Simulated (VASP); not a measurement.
# TeAs (I4/mmm) in VASP: a series of runs

The runs below take TeAs through single point, with PBEsol+D3(BJ).

All numbers are computed with VASP 6.6.1; they aren't measurements. Logs are shortened: lines on timing, memory, paths and dates and some standing lists are left out, and cuts for length are marked.

## Step 1: The cell of the first run

Symmetry: I4/mmm, No. 139, tetragonal system. Conventional cell: a = 4.302 Å, b = 4.302 Å, c = 5.639 Å, α = 90.00°, β = 90.00°, γ = 90.00°. Te (site symmetry 4/mmm) has 6 As at 2.82 to 3.04 Å within 3.7 Å. As (site symmetry 4/mmm) has 6 Te at 2.82 to 3.04 Å within 3.7 Å.

## Step 2: Single point, PBEsol+D3(BJ) (strain +0.025 along x and y, -0.050 along z)

File INCAR:

```
SYSTEM = TeAs
  ALGO = Normal
  EDIFF = 1E-6
  ENCUT = 500
  GGA = PS
  GGA_COMPAT = .FALSE.
  ISIF = 2
  ISMEAR = 0
  IVDW = 12
  LASPH = .TRUE.
  LCHARG = .FALSE.
  LREAL = .FALSE.
  LWAVE = .FALSE.
  NBANDS = 12
  NELM = 120
  PREC = Accurate
  SIGMA = 0.15
```

File KPOINTS:

```
k-points
0
G
  14 14 14
  0 0 0
```

File POSCAR:

```
TeAs
1.0
    0.0000000000      3.0418586750      2.8192836500
    3.0418586750      0.0000000000      2.8192836500
    3.0418586750      3.0418586750      0.0000000000
Te As
1 1
Direct
    0.5000000000      0.5000000000      0.5000000000
    0.0000000000      0.0000000000      0.0000000000
```

Potentials or basis: VASP PAW PBE potentials, release 64 (Te, As).

Started as:

```
$ cat potpaw_PBE.64/Te/POTCAR potpaw_PBE.64/As/POTCAR > POTCAR
$ mpirun -np 1 vasp_std > vasp.out
```

OUTCAR:

```text
SYSTEM = TeAs
   EDIFF = 1E-6
   ENCUT = 500
   GGA = PS
   ISIF = 2
   ISMEAR = 0
   IVDW = 12
   LASPH = .TRUE.
   LREAL = .FALSE.
   NELM = 120
   PREC = Accurate
 IVDW          = 12

 ion  position               nearest neighbor table
   1  0.500  0.500  0.500-   2 2.82   2 2.82   2 3.04   2 3.04   2 3.04   2 3.04
   2  0.000  0.000  0.000-   1 2.82   1 2.82   1 3.04   1 3.04   1 3.04   1 3.04

  LATTYP: Found a body centered tetragonal cell.
 ALAT       =     4.3018377930
 C/A-ratio  =     1.3107345212

  Lattice vectors:

 A1 = (   0.0000000000,  -3.0418586750,  -2.8192836500)
 A2 = (   0.0000000000,   3.0418586750,  -2.8192836500)
 A3 = (   3.0418586750,   0.0000000000,   2.8192836500)

Analysis of symmetry for initial positions (statically):
=====================================================================
 Subroutine PRICEL returns:
 Original cell was already a primitive cell.

 Routine SETGRP: Setting up the symmetry group for a
 body centered tetragonal supercell.

 Subroutine GETGRP returns: Found 16 space group operations
 (whereof 16 operations were pure point group operations)
 out of a pool of 16 trial point group operations.

The static configuration has the point symmetry D_4h.

Analysis of symmetry for dynamics (positions and initial velocities):
=====================================================================
 Subroutine PRICEL returns:
 Original cell was already a primitive cell.

 Routine SETGRP: Setting up the symmetry group for a
 body centered tetragonal supercell.

 Subroutine GETGRP returns: Found 16 space group operations
 (whereof 16 operations were pure point group operations)
 out of a pool of 16 trial point group operations.

The dynamic configuration has the point symmetry D_4h.

 Subroutine INISYM returns: Found 16 space group operations
 (whereof 16 operations are pure point group operations),
 and found     1 'primitive' translations

----------------------------------------------------------------------------------------

                                     Primitive cell

  volume of cell :      52.1731

  direct lattice vectors                    reciprocal lattice vectors
     0.000000000  3.041858675  2.819283650    -0.164373185  0.164373185  0.177350016
     3.041858675  0.000000000  2.819283650     0.164373185 -0.164373185  0.177350016
     3.041858675  3.041858675  0.000000000     0.164373185  0.164373185 -0.177350016

  length of vectors
     4.147440717  4.147440717  4.301837793     0.292386929  0.292386929  0.292386929

  position of ions in fractional coordinates (direct lattice)
     0.500000000  0.500000000  0.500000000
     0.000000000  0.000000000  0.000000000

  ion indices of the primitive-cell ions
   primitive index   ion index
                 1           1
                 2           2
[... 87 lines left out ...]
   ISMEAR =     0;   SIGMA  =   0.15  broadening in eV -4-tet -1-fermi 0-gaus
   EFERMI_NEDOS =   21; number of points for ismear=-14 and -15
   IALGO  =     38    algorithm
   IMIX   =      4    mixing-type and parameters
     AMIX     =   0.40;   BMIX     =  1.00
     AMIX_MAG =   1.60;   BMIX_MAG =  1.00
  volume/ion in A,a.u.               =      26.09       176.04
  Fermi-wavevector in a.u.,A,eV,Ry     =   0.974369  1.841290 12.917302  0.949395
  Thomas-Fermi vector in A             =   2.104823
   LORBIT       =      0    0 simple, 1 ext, 2 COOP (PROOUT), +10 PAW based schemes
   GGA     = PS    functional components
   LHFCALC =     F    Hartree Fock is set to
   AEXX    =    0.0000 exact exchange contribution
   IVDW    =    12    specifies the selected vdW correction
   LEPSILON=     F    determine dielectric tensor
   LRPA    =     F    only Hartree local field effects (RPA)
 non-spin polarized calculation
 Gauss-broadening in eV      SIGMA  =   0.15
  energy-cutoff  :      500.00
  volume of cell :       52.17
 maximum number of plane-waves:      1347
   NGX = 15   NGY = 15   NGZ = 15

 number of electron      11.0000001 magnetization

 Free energy of the ion-electron system (eV)
  ---------------------------------------------------
  ext. energy  EPLUGINS =         0.00000000
  ---------------------------------------------------
  free energy    TOTEN  =        -8.41554839 eV

  energy without entropy =       -8.40578366  energy(sigma->0) =       -8.41066603

 E-fermi :   6.2487     XC(G=0):  -9.9196

 val. band max:        6.2411990024   @ k =  -0.2143   0.3571   0.2143
 cond. band min:       6.2929951597   @ k =   0.5000   0.2857   0.1429
 fundamental gap:      0.0517961573
 Fermi energy:         6.2486502850

 k-point     1 :       0.0000    0.0000    0.0000
  band No.  band energies     occupation
      1      -7.9902      2.00000
      2      -0.6907      2.00000
      3       2.8920      2.00000
      4       4.1511      2.00000
      5       4.1511      2.00000
      6       7.9051      0.00000
      7       7.9051      0.00000
      8      10.0910      0.00000
      9      11.0014      0.00000
     10      11.0014      0.00000
     11      11.7110      0.00000
     12      12.7995      0.00000
[... 331 lines left out ...]
 k-point    24 :       0.2857    0.1429    0.0000
  band No.  band energies     occupation
      1      -7.0730      2.00000
      2      -2.8785      2.00000
      3       3.1250      2.00000
      4       3.1696      2.00000
      5       5.0119      2.00000
      6       6.3222      0.48796
      7       7.8593      0.00000
      8       7.9177      0.00000
      9      10.2369      0.00000
     10      13.7420      0.00000
     11      13.9158      0.00000
     12      14.5186      0.00000

 [... further k-points ...]

------------------------ aborting loop because EDIFF is reached ----------------------------------------

 Edisp (eV)   -0.81841

 E8    (eV) :    -0.5429

  FORCE on cell =-STRESS in cart. coord.  units (eV):
  Direction    XX          YY          ZZ          XY          YZ          ZX
  --------------------------------------------------------------------------------------
  -------------------------------------------------------------------------------------
  Total      -2.50389    -2.50389     0.55529     0.00000    -0.00000     0.00000
  in kB     -76.89158   -76.89158    17.05217     0.00000    -0.00000     0.00000
  external pressure =      -45.58 kB  Pullay stress =        0.00 kB

 VOLUME and BASIS-vectors are now :
 -----------------------------------------------------------------------------
  energy-cutoff  :      500.00
  volume of cell :       52.17
      direct lattice vectors                 reciprocal lattice vectors
     0.000000000  3.041858675  2.819283650    -0.164373185  0.164373185  0.177350016
     3.041858675  0.000000000  2.819283650     0.164373185 -0.164373185  0.177350016
     3.041858675  3.041858675  0.000000000     0.164373185  0.164373185 -0.177350016

 POSITION                                       TOTAL-FORCE (eV/Angst)
 -----------------------------------------------------------------------------------
      3.04186      3.04186      2.81928         0.000000     -0.000000      0.000000
      0.00000      0.00000      0.00000         0.000000      0.000000      0.000000
 -----------------------------------------------------------------------------------
    total drift:                               -0.000000     -0.000000      0.000000

  FREE ENERGIE OF THE ION-ELECTRON SYSTEM (eV)
  ---------------------------------------------------
  free  energy   TOTEN  =        -9.2339554595 eV

  energy  without entropy=       -9.2241907300  energy(sigma->0) =       -9.22907309
```

It took 93 s on 1 thread of Intel Xeon 8481C, shared host; peak memory 0.31 GiB.

Results:

```yaml
Free_energy: -9.2340 eV
Pressure: -4.6 GPa
Band_gap_on_the_k_mesh: zero (an odd number of electrons rules out a gap without spin polarisation)
Dispersion_energy_per_atom: -0.409 eV
```

Stress tensor (GPa, compression positive):
```
-7.69  0.00  0.00
 0.00 -7.69  0.00
 0.00  0.00  1.71
```

Caveat: the cell differs from its parent crystal (strain +0.025 along x and y, -0.050 along z); the stress differs along the axes, from -8 to 2 GPa; the PAW data sets were made with another functional, which shifts forces and pressure a little; spin-orbit coupling is left out, which moves the levels of the heavy elements; an odd number of electrons without spin polarisation forces a metal; a magnetic or distorted state may lie lower.

(Continued in part 2 of 2.)

The gap in the log of VASP goes by the Fermi energy; the results here count the filled bands.